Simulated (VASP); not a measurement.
A run of VASP 6.6.1:

The input INCAR:

```
SYSTEM = RbNbCl6
ALGO = Fast
EDIFF = 1E-7
ENCUT = 520
GGA = PE
ISIF = 2
ISMEAR = -1
LASPH = .True.
LCHARG = .True.
LELF = .True.
LREAL = Auto
LVHAR = .True.
LWAVE = .False.
NBANDS = 78
NELM = 80
PREC = Accurate
SIGMA = 0.05
```

File KPOINTS:

```
k-points
0
Gamma
  2 2 1
  0 0 0
```

Contents of POSCAR:

```
RbNbCl6
1.0
    6.1650060000     -3.2016450000      0.0000000000
    6.1650060000      3.2016450000      0.0000000000
   -2.5280380000      0.0000000000     12.1924820000
Rb Nb Cl
2 2 12
Direct
    0.0000994427      0.8897670980      0.7454921812
    0.7832089427      0.1639023050      0.2531395986
    0.4840207532      0.0411234301      0.5087807388
    0.0725788682      0.4293017404     -0.0018207942
    0.5332009965      0.3182489953      0.6215469500
    0.5107816043      0.7163634224      0.3725246426
    0.7396107306      0.4790259375      0.9024003480
    0.3423441498      0.5267493540      0.1101908537
    0.5890794602      0.7750151276      0.6503269802
    0.3282231926      0.2714711168      0.3625020730
    0.2670709444      0.4502892587      0.8638438015
    0.9760426754      0.4455653739      0.1677673176
    0.3075387038      0.0013523527     -0.0465122688
    0.8227703285      0.8872684224      0.9966223448
    0.8800305996      0.8534505135      0.4628179890
    0.0774188577      0.2233126092      0.5210013843
```

Potentials or basis: VASP PAW PBE potentials, release 64 (Rb_sv, Nb_sv, Cl).

The run is started by

```console
$ cat potpaw_PBE.64/Rb_sv/POTCAR potpaw_PBE.64/Nb_sv/POTCAR potpaw_PBE.64/Cl/POTCAR > POTCAR
$ mpirun -np 1 vasp_std > vasp.out
```

Hardware: 1 thread of Intel(R) Xeon(R) Platinum 8488C (Sapphire Rapids) (shared host).

Question: How long does it take, and how much memory?

Answer: It took 31 min on 1 thread of Intel(R) Xeon(R) Platinum 8488C (Sapphire Rapids) (shared host), peak memory 0.65 GiB. Counts: scf iterations 54, k points 4.
